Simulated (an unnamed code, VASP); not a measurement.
# Ga2CoO4: VASP beside the unnamed code, part 2 of 3

Wanted: the spread between two codes on one cell, functional and k mesh. The cell is taken from a series of runs on this material, whose earlier steps may have relaxed, scaled, displaced or heated it; both programs get it as it stands.

VASP 6.6.1 and the unnamed code.

So far: The structure; the unnamed code: relaxation of cell and atoms, PBEsol, DFT+U, pair 1.

In doubt: warnings of the run leave room for a lower electronic state (step 2), so energies may not be the lowest and differences between runs may mislead.

## (3) VASP: relaxation of cell and atoms, PBEsol, DFT+U, pair 1

Level of this step: PBEsol, DFT+U (Co d 1.7 eV), spin-polarised from a ferromagnetic start; plane waves and PAW (Ga_d, Co, O) (VASP).

The same cell, functional, mesh and smearing now go to VASP, with its own data sets.

Lines of VASP's logs that name or quote its potential files are left out.

INCAR reads:

```
SYSTEM = Ga2CoO4
PREC = Accurate
ENCUT = 600
EDIFF = 1E-07
NELM = 200
ISMEAR = 0
SIGMA = 0.02
LREAL = .FALSE.
ALGO = Normal
GGA = PS
NBANDS = 84
ISPIN = 2
MAGMOM = 0.01 0.01 0.01 0.01 2.4 2.4 0.06 0.06 0.06 0.06 0.06 0.06 0.06 0.06
LDAU = .TRUE.
LDAUTYPE = 2
LDAUL = -1 2 -1
LDAUU = 0 1.7 0
LDAUJ = 0 0 0
LDAUPRINT = 1
LASPH = .TRUE.
LMAXMIX = 4
LORBIT = 11
LWAVE = .FALSE.
LCHARG = .FALSE.
ISIF = 3
IBRION = 2
NSW = 80
EDIFFG = -0.005
GGA_COMPAT = .FALSE.
NELMIN = 4
KPAR = 4
```

POSCAR reads:

```
Ga2CoO4
1.0
    0.0000000000      4.1743960000      4.1743960000
    4.1743960000      0.0000000000      4.1743960000
    4.1743960000      4.1743960000      0.0000000000
Ga Co O
4 2 8
Direct
    0.1250000000      0.6250000000      0.6250000000
    0.6250000000      0.6250000000      0.6250000000
    0.6250000000      0.1250000000      0.6250000000
    0.6250000000      0.6250000000      0.1250000000
    0.2500000000      0.2500000000      0.2500000000
    0.0000000000      0.0000000000      0.0000000000
    0.8635051334      0.4094845997      0.8635051334
    0.3864948666      0.3864948666      0.3864948666
    0.8405154003      0.3864948666      0.3864948666
    0.3864948666      0.3864948666      0.8405154003
    0.8635051334      0.8635051334      0.4094845997
    0.4094845997      0.8635051334      0.8635051334
    0.3864948666      0.8405154003      0.3864948666
    0.8635051334      0.8635051334      0.8635051334
```

KPOINTS reads:

```
Automatic mesh
0
Gamma
6 6 6
0 0 0
```

The projector-augmented-wave data sets are Ga_d, Co and O (PBE family, release 64).

Launch:

```bash
$ mpirun -np 4 vasp_std
```

Numbers of over 12 decimals in the logs are rounded to 6 here.

Log:

```text
[banner, memory and clock lines left out]
running    4 mpi-ranks, on    1 nodes
 distrk:  each k-point on    1 cores,    4 groups
 distr:  one band on    1 cores,    1 groups

 POSCAR found type information on POSCAR GaCoO
 POSCAR found :  3 types and      14 ions
|                                                                             |
|               ----> ADVICE to this user running VASP <----                  |
|                                                                             |
|     You enforced a specific xc type in the INCAR file but a different       |
|     [... a line on the potential file left out ...]
|     I HOPE YOU KNOW WHAT YOU ARE DOING!                                     |
|                                                                             |

 LDA part: xc-table for (Slater+PW92), standard interpolation
 POSCAR, INCAR and KPOINTS ok, starting setup
 FFT: planning ... GRIDC
 FFT: planning ... GRID_SOFT
 FFT: planning ... GRID
 WAVECAR not read
 entering main loop
       N       E                     dE             d eps       ncg     rms          rms(c)
DAV:   1     0.176543800893E+04    0.17654E+04   -0.51590E+04  6268   0.260E+03
DAV:   2     0.346403364017E+03   -0.14190E+04   -0.12601E+04  5376   0.756E+02
DAV:   3    -0.542549129184E+02   -0.40066E+03   -0.37128E+03  5944   0.274E+02
DAV:   4    -0.101266391939E+03   -0.47011E+02   -0.45207E+02  6584   0.948E+01
DAV:   5    -0.103617477822E+03   -0.23511E+01   -0.23275E+01  7292   0.227E+01    0.331E+01
DAV:   6    -0.103162966550E+03    0.45451E+00   -0.10576E+02  8296   0.800E+01    0.661E+01
DAV:   7    -0.889036425197E+02    0.14259E+02   -0.41407E+01  6900   0.870E+01    0.113E+01
DAV:   8    -0.909429195457E+02   -0.20393E+01   -0.94644E+00  6976   0.148E+01    0.693E+00
DAV:   9    -0.912411486804E+02   -0.29823E+00   -0.11067E+00  7460   0.728E+00    0.232E+00
DAV:  10    -0.912657755226E+02   -0.24627E-01   -0.24488E-01  7440   0.382E+00    0.152E+00
DAV:  11    -0.912782957654E+02   -0.12520E-01   -0.58005E-02  6704   0.122E+00    0.499E-01
DAV:  12    -0.912790944391E+02   -0.79867E-03   -0.52475E-03  8296   0.390E-01    0.210E-01
DAV:  13    -0.912793301244E+02   -0.23569E-03   -0.98222E-04  7452   0.396E-01    0.107E-01
DAV:  14    -0.912793986020E+02   -0.68478E-04   -0.49738E-04  6760   0.244E-01    0.651E-02
DAV:  15    -0.912794808904E+02   -0.82288E-04   -0.19932E-04  6640   0.743E-02    0.417E-02
DAV:  16    -0.912794818485E+02   -0.95815E-06   -0.28377E-05  7888   0.756E-02    0.114E-02
DAV:  17    -0.912794832965E+02   -0.14480E-05   -0.16932E-05  6560   0.163E-02    0.486E-03
DAV:  18    -0.912794834617E+02   -0.16513E-06   -0.11505E-06  6288   0.672E-03    0.258E-03
DAV:  19    -0.912794833757E+02    0.86011E-07   -0.13010E-07  4592   0.407E-03
   1 F= -.91279483E+02 E0= -.91279483E+02  d E =-.912795E+02  mag=     6.0000
[...]
2 F= -.91284145E+02 E0= -.91284145E+02  d E =-.466165E-02  mag=     6.0000
[...]
3 F= -.91284329E+02 E0= -.91284329E+02  d E =-.484534E-02  mag=     6.0000
[...]
4 F= -.91284327E+02 E0= -.91284327E+02  d E =-.484352E-02  mag=     6.0000
[...]
5 F= -.91284344E+02 E0= -.91284344E+02  d E =-.168830E-04  mag=     6.0000
 trial-energy change:   -0.000017  1 .order    0.000000   -0.000123    0.000124
 step:   0.5818(harm=  0.4840)  dis= 0.00004  next Energy=   -91.284367 (dE=-0.405E-04)
 bond charge predicted
       N       E                     dE             d eps       ncg     rms          rms(c)
DAV:   1    -0.912845388719E+02   -0.19505E-03   -0.29740E-03  7676   0.477E-01    0.900E-02
DAV:   2    -0.912843960653E+02    0.14281E-03   -0.35040E-04  7584   0.164E-01    0.439E-02
DAV:   3    -0.912843710110E+02    0.25054E-04   -0.43324E-05  8576   0.691E-02    0.286E-02
DAV:   4    -0.912843676640E+02    0.33469E-05   -0.71262E-06  7728   0.198E-02    0.906E-03
DAV:   5    -0.912843652456E+02    0.24185E-05   -0.19179E-06  8432   0.112E-02    0.244E-03
DAV:   6    -0.912843651148E+02    0.13079E-06   -0.84094E-07  5772   0.722E-03    0.153E-03
DAV:   7    -0.912843650767E+02    0.38110E-07   -0.11274E-07  3288   0.201E-03
   6 F= -.91284365E+02 E0= -.91284365E+02  d E =-.381766E-04  mag=     6.0000
 curvature:  -0.24 expect dE=-0.113E-05 dE for cont linesearch -0.147E-06
 trial: gam=-0.08259 g(F)=  0.441E-05 g(S)=  0.289E-06 ort = 0.896E-05 (trialstep = 0.893E+00)
 search vector abs. value=  0.412E-05
 reached required accuracy - stopping structural energy minimisation
```

OUTCAR, selected parts (step 3):

```text
ion  position               nearest neighbor table
   1  0.125  0.625  0.625-   8 2.00  14 2.00  10 2.00  11 2.00  13 2.00   7 2.00
   2  0.625  0.625  0.625-   7 2.00   9 2.00  10 2.00  11 2.00  12 2.00  13 2.00
   3  0.625  0.125  0.625-   8 2.00  14 2.00  10 2.00  11 2.00  12 2.00   9 2.00
   4  0.625  0.625  0.125-   8 2.00  14 2.00   9 2.00  12 2.00  13 2.00   7 2.00
   5  0.250  0.250  0.250-  10 1.97   9 1.97  13 1.97   8 1.97
   6  0.000  0.000  0.000-  11 1.97   7 1.97  12 1.97  14 1.97
   7  0.864  0.409  0.864-   6 1.97   2 2.00   4 2.00   1 2.00
   8  0.386  0.386  0.386-   5 1.97   3 2.00   4 2.00   1 2.00
   9  0.841  0.386  0.386-   5 1.97   2 2.00   4 2.00   3 2.00
  10  0.386  0.386  0.841-   5 1.97   2 2.00   3 2.00   1 2.00
  11  0.864  0.864  0.409-   6 1.97   2 2.00   3 2.00   1 2.00
  12  0.409  0.864  0.864-   6 1.97   2 2.00   4 2.00   3 2.00
  13  0.386  0.841  0.386-   5 1.97   2 2.00   4 2.00   1 2.00
  14  0.864  0.864  0.864-   6 1.97   3 2.00   4 2.00   1 2.00

  LATTYP: Found a face centered cubic cell.
 ALAT       =     8.3487920000

 Subroutine GETGRP returns: Found 48 space group operations
 (whereof 24 operations were pure point group operations)

The static configuration has the point symmetry T_d .
 The point group associated with its full space group is O_h .

 Found     16 irreducible k-points:

   k-points           NKPTS =     16   k-points in BZ     NKDIM =     16   number of bands    NBANDS=     84

   dimension x,y,z NGX =    48 NGY =   48 NGZ =   48
   dimension x,y,z NGXF=    96 NGYF=   96 NGZF=   96

   ENCUT  =  600.0 eV  44.10 Ry    6.64 a.u.  11.79 11.79 11.79*2*pi/ulx,y,z

   NELECT =     118.0000    total number of electrons

 k-points in reciprocal lattice and weights: Automatic mesh
   0.00000000  0.00000000  0.00000000       0.005
   0.16666667  0.00000000  0.00000000       0.037
   0.33333333  0.00000000  0.00000000       0.037
   0.50000000  0.00000000  0.00000000       0.019
   0.16666667  0.16666667  0.00000000       0.028
   0.33333333  0.16666667  0.00000000       0.111
   0.50000000  0.16666667  0.00000000       0.111
  -0.33333333  0.16666667  0.00000000       0.111
  -0.16666667  0.16666667  0.00000000       0.056
[...]
-0.33333333  0.33333333  0.16666667       0.111
  -0.33333333  0.50000000  0.16666667       0.056

atom =   5  type =  2  l = 2

 onsite density matrix

spin component  1

  0.9791  0.0000 -0.0000  0.0000 -0.0000
  0.0000  0.9791  0.0000  0.0000 -0.0000
 -0.0000  0.0000  0.9618  0.0000  0.0000
  0.0000  0.0000  0.0000  0.9791 -0.0000
 -0.0000 -0.0000  0.0000 -0.0000  0.9618

spin component  2

  0.1353 -0.0000  0.0000  0.0000  0.0000
 -0.0000  0.1353  0.0000 -0.0000 -0.0000
  0.0000  0.0000  0.9526  0.0000 -0.0000
  0.0000 -0.0000  0.0000  0.1353 -0.0000
  0.0000 -0.0000 -0.0000 -0.0000  0.9526

 occupancies and eigenvectors

  o =  0.1353  v =  0.0000  0.0000  0.0000  0.0000  0.0000  0.0000 -0.7021  0.0000 -0.7120  0.0000      0.0000  0.0000  0.0000  0.0000  0.0000  0.0000  0.0000  0.0000  0.0000  0.0000
  o =  0.1353  v =  0.0000  0.0000  0.0000  0.0000  0.0000  0.0000 -0.7120  0.0000  0.7021  0.0000      0.0000  0.0000  0.0000  0.0000  0.0000  0.0000  0.0000  0.0000  0.0000  0.0000
  o =  0.1353  v =  0.0000  0.0000  0.0000  0.0000  0.0000  1.0000  0.0000  0.0000  0.0000  0.0000      0.0000  0.0000  0.0000  0.0000  0.0000  0.0000  0.0000  0.0000  0.0000  0.0000
  o =  0.9526  v =  0.0000  0.0000  0.0000  0.0000  0.0000  0.0000  0.0000  0.9987  0.0000  0.0504      0.0000  0.0000  0.0000  0.0000  0.0000  0.0000  0.0000  0.0000  0.0000  0.0000
  o =  0.9526  v =  0.0000  0.0000  0.0000  0.0000  0.0000  0.0000  0.0000  0.0504  0.0000 -0.9987      0.0000  0.0000  0.0000  0.0000  0.0000  0.0000  0.0000  0.0000  0.0000  0.0000
  o =  0.9618  v =  0.0000 -0.0000 -0.0876 -0.0000 -0.9962  0.0000  0.0000  0.0000  0.0000  0.0000      0.0000  0.0000  0.0000  0.0000  0.0000  0.0000  0.0000  0.0000  0.0000  0.0000
  o =  0.9618  v =  0.0000 -0.0000  0.9962  0.0000 -0.0876  0.0000  0.0000  0.0000  0.0000  0.0000      0.0000  0.0000  0.0000  0.0000  0.0000  0.0000  0.0000  0.0000  0.0000  0.0000
  o =  0.9791  v =  1.0000  0.0000  0.0000  0.0000  0.0000  0.0000  0.0000  0.0000  0.0000  0.0000      0.0000  0.0000  0.0000  0.0000  0.0000  0.0000  0.0000  0.0000  0.0000  0.0000
  o =  0.9791  v =  0.0000  0.2617  0.0000 -0.9651 -0.0000  0.0000  0.0000  0.0000  0.0000  0.0000      0.0000  0.0000  0.0000  0.0000  0.0000  0.0000  0.0000  0.0000  0.0000  0.0000
  o =  0.9791  v =  0.0000  0.9651  0.0000  0.2617 -0.0000  0.0000  0.0000  0.0000  0.0000  0.0000      0.0000  0.0000  0.0000  0.0000  0.0000  0.0000  0.0000  0.0000  0.0000  0.0000

atom =   6  type =  2  l = 2

 onsite density matrix

[...]
o =  0.9791  v =  0.0000  0.9642 -0.0000  0.2651 -0.0000  0.0000  0.0000  0.0000  0.0000  0.0000      0.0000  0.0000  0.0000  0.0000  0.0000  0.0000  0.0000  0.0000  0.0000  0.0000

 average (electrostatic) potential at core
       1 -63.6065       2 -63.6065       3 -63.6065       4 -63.6065       5 -82.4351
       6 -82.4351       7 -69.5202       8 -69.5202       9 -69.5202      10 -69.5202
      11 -69.5202      12 -69.5202      13 -69.5202      14 -69.5202

 E-fermi :   5.7549

 spin component 1
 k-point     1 :       0.0000    0.0000    0.0000
  band No.  band energies     occupation
    ...
     58       4.5257      1.00000
     59       4.5257      1.00000
     60       4.6931      1.00000
     61       4.6931      1.00000
     62       4.6932      1.00000
     63       6.8432      0.00000
     64      10.2520      0.00000
     65      10.2520      0.00000
     66      10.2520      0.00000
     67      11.4807      0.00000
    ...

 k-point     2 :       0.1667    0.0000    0.0000
  band No.  band energies     occupation
    ...
     58       4.3830      1.00000
     59       4.5157      1.00000
     60       4.5157      1.00000
     61       4.6921      1.00000
     62       4.6921      1.00000
     63       7.4281      0.00000
     64      10.4896      0.00000
     65      10.5042      0.00000
     66      10.5042      0.00000
     67      11.3087      0.00000
    ...

 k-point     3 :       0.3333    0.0000    0.0000
  band No.  band energies     occupation
    ...
     58       4.1666      1.00000
     59       4.4824      1.00000
     60       4.4824      1.00000
     61       4.6913      1.00000
     62       4.6914      1.00000
     63       8.5497      0.00000
     64      10.7123      0.00000
     65      11.0675      0.00000
     66      11.1074      0.00000
     67      11.1074      0.00000
    ...

 k-point     4 :       0.5000    0.0000    0.0000
  band No.  band energies     occupation
    ...
     58       4.0838      1.00000
     59       4.4572      1.00000
     60       4.4572      1.00000
     61       4.6915      1.00000
     62       4.6916      1.00000
     63       9.5208      0.00000
     64       9.9494      0.00000
     65      11.5199      0.00000
     66      11.5199      0.00000
     67      11.6482      0.00000
    ...

 k-point     5 :       0.1667    0.1667    0.0000
  band No.  band energies     occupation
    ...
     58       4.4333      1.00000
     59       4.4836      1.00000
     60       4.4836      1.00000
     61       4.6288      1.00000
     62       4.6288      1.00000
     63       7.6114      0.00000
     64      10.4427      0.00000
     65      10.6431      0.00000
     66      10.6431      0.00000
     67      11.6853      0.00000
    ...

 k-point     6 :       0.3333    0.1667    0.0000
  band No.  band energies     occupation
    ...
     58       4.3207      1.00000
     59       4.4663      1.00000
     60       4.4706      1.00000
     61       4.5684      1.00000
     62       4.6304      1.00000
     63       8.5050      0.00000
     64      10.7806      0.00000
     65      11.1374      0.00000
     66      11.1609      0.00000
     67      11.2703      0.00000
    ...

  Total       -0.0052874     -0.0052874     -0.0052874     -0.0000000     -0.0000000     -0.0000000
  in kB       -0.0583918     -0.0583918     -0.0583918     -0.0000000     -0.0000000     -0.0000000
  external PRESSURE =      -0.0583918 kB  Pullay stress =       0.0000000 kB

  energy-cutoff  :      600.00
  volume of cell :      145.08
      direct lattice vectors                 reciprocal lattice vectors
    -0.000000000  4.170523548  4.170523548    -0.119889025  0.119889025  0.119889025
     4.170523548  0.000000000  4.170523548     0.119889025 -0.119889025  0.119889025
     4.170523548  4.170523548 -0.000000000     0.119889025  0.119889025 -0.119889025

 POSITION                                       TOTAL-FORCE (eV/Angst)
 -----------------------------------------------------------------------------------
      5.21315      3.12789      3.12789         0.000000      0.000000      0.000000
      5.21315      5.21315      5.21315         0.000000      0.000000      0.000000
      3.12789      5.21315      3.12789         0.000000      0.000000      0.000000
      3.12789      3.12789      5.21315         0.000000      0.000000      0.000000
      2.08526      2.08526      2.08526         0.000000      0.000000      0.000000
     -0.00000      4.17052      4.17052         0.000000      0.000000      0.000000
      5.30507      7.20650      5.30507         0.001952     -0.001952      0.001952
      3.21981      3.21981      3.21981         0.001952      0.001952      0.001952
      3.21981      5.12124      5.12124         0.001952     -0.001952     -0.001952
      5.12124      5.12124      3.21981        -0.001952     -0.001952      0.001952
      5.30507      5.30507      7.20650         0.001952      0.001952     -0.001952
      7.20650      5.30507      5.30507        -0.001952      0.001952      0.001952
      5.12124      3.21981      5.12124        -0.001952      0.001952     -0.001952
      7.20650      7.20650      7.20650        -0.001952     -0.001952     -0.001952
 -----------------------------------------------------------------------------------
    total drift:                               -0.000000     -0.000000     -0.000000

  FREE ENERGIE OF THE ION-ELECTRON SYSTEM (eV)
  ---------------------------------------------------
  free  energy   TOTEN  =       -91.2843650767 eV

  energy  without entropy=      -91.2843650767  energy(sigma->0) =      -91.28436508

 reached required accuracy - stopping structural energy minimisation

 total charge
# of ion       s       p       d       tot
------------------------------------------
    1        0.685   0.749  10.260  11.695
    2        0.685   0.749  10.260  11.695
    3        0.685   0.749  10.260  11.695
    4        0.685   0.749  10.260  11.695
    5        0.343   0.426   7.147   7.916
    6        0.343   0.426   7.147   7.916
    7        1.548   3.481   0.000   5.029
    8        1.548   3.481   0.000   5.029
    9        1.548   3.481   0.000   5.029
   10        1.548   3.481   0.000   5.029
   11        1.548   3.481   0.000   5.029
   12        1.548   3.481   0.000   5.029
   13        1.548   3.481   0.000   5.029
   14        1.548   3.481   0.000   5.029
--------------------------------------------------
tot         15.812  31.695  55.335 102.842

 magnetization (x)
# of ion       s       p       d       tot
------------------------------------------
    1        0.004   0.006   0.004   0.014
    2        0.004   0.006   0.004   0.014
    3        0.004   0.006   0.004   0.014
    4        0.004   0.006   0.004   0.014
    5        0.014   0.051   2.549   2.615
    6        0.014   0.051   2.549   2.615
    7        0.005   0.051   0.000   0.056
    8        0.005   0.051   0.000   0.056
    9        0.005   0.051   0.000   0.056
   10        0.005   0.051   0.000   0.056
   11        0.005   0.051   0.000   0.056
   12        0.005   0.051   0.000   0.056
   13        0.005   0.051   0.000   0.056
   14        0.005   0.051   0.000   0.056
--------------------------------------------------
tot          0.083   0.533   5.117   5.733

[... 6 further parts left out ...]
```

CONTCAR:

```
Ga2CoO4
   1.00000000000000
    -0.0000000000000000    4.1705235481824552    4.1705235481824552
     4.1705235481824552    0.0000000000000000    4.1705235481824552
     4.1705235481824552    4.1705235481824552   -0.0000000000000000
  Ga              Co              O
     4     2     8
Direct
     0.1250000000000000    0.6250000000000000    0.6250000000000000
     0.6250000000000000    0.6250000000000000    0.6250000000000000
     0.6250000000000000    0.1250000000000000    0.6250000000000000
     0.6250000000000000    0.6250000000000000    0.1250000000000000
     0.2500000000000000    0.2500000000000000    0.2500000000000000
     1.0000000000000000    0.0000000000000000    0.0000000000000000
     0.8639802815884698    0.4080591551345821    0.8639802815884698
     0.3860197184115304    0.3860197184115304    0.3860197184115304
     0.8419408448654181    0.3860197184115304    0.3860197184115304
     0.3860197184115304    0.3860197184115304    0.8419408448654181
     0.8639802815884698    0.8639802815884698    0.4080591551345821
     0.4080591551345821    0.8639802815884698    0.8639802815884698
     0.3860197184115304    0.8419408448654181    0.3860197184115304
     0.8639802815884698    0.8639802815884698    0.8639802815884698
```

## (4) Side by side

Known differences besides the potentials themselves: VASP starts from the moments at which the unnamed code ended; U acts on the PAW sphere in VASP and on atomic orbitals in the unnamed code, so only states and trends compare; the data sets hold 134 valence electrons in the unnamed code (on its default PAW (the set named soft_2) files) and 118 in VASP; the cutoff is 420 eV in the unnamed code and 600 eV in VASP; the unnamed code makes its cores anew for this functional, VASP keeps those of its PBE data sets; site moments are counted in spheres of each program's own size. Total energies have different zeros and are not compared.

Compared:

```
                                         quantity  unnamed   VASP  difference
                                      volume (Å³)  145.26  145.08     +0.12 %
edge a after relaxation, in the typed setting (Å)   5.901   5.898     +0.04 %
                                total moment (μB)    6.00    6.00        0.00
                               moment on Co6 (μB)    2.40    2.62       -0.21
                               moment on Co5 (μB)    2.40    2.62       -0.21
                                moment on O8 (μB)    0.06    0.06        0.00
                                moment on O7 (μB)    0.06    0.06        0.00
                               moment on O12 (μB)    0.06    0.06        0.00
                               moment on O11 (μB)    0.06    0.06        0.00
                               moment on O10 (μB)    0.06    0.06        0.00
                                moment on O9 (μB)    0.06    0.06        0.00
```

(Part 2 of 3 ends here.)

[Lines on the potential files, build, host, timing and source positions are cut from VASP's logs without a mark.]

[Logs are printed without paths, hosts, clocks, repeated set-up lines and the standing remarks that a program may print on its own settings, such as how far it seeks lower states.]

[Hosts, paths, dates, database ids (printed as entryN), source tags and the programs' standing remarks are cut or masked in the printed files.]

[VASP runs that did not converge can be left out without a line of their own.]
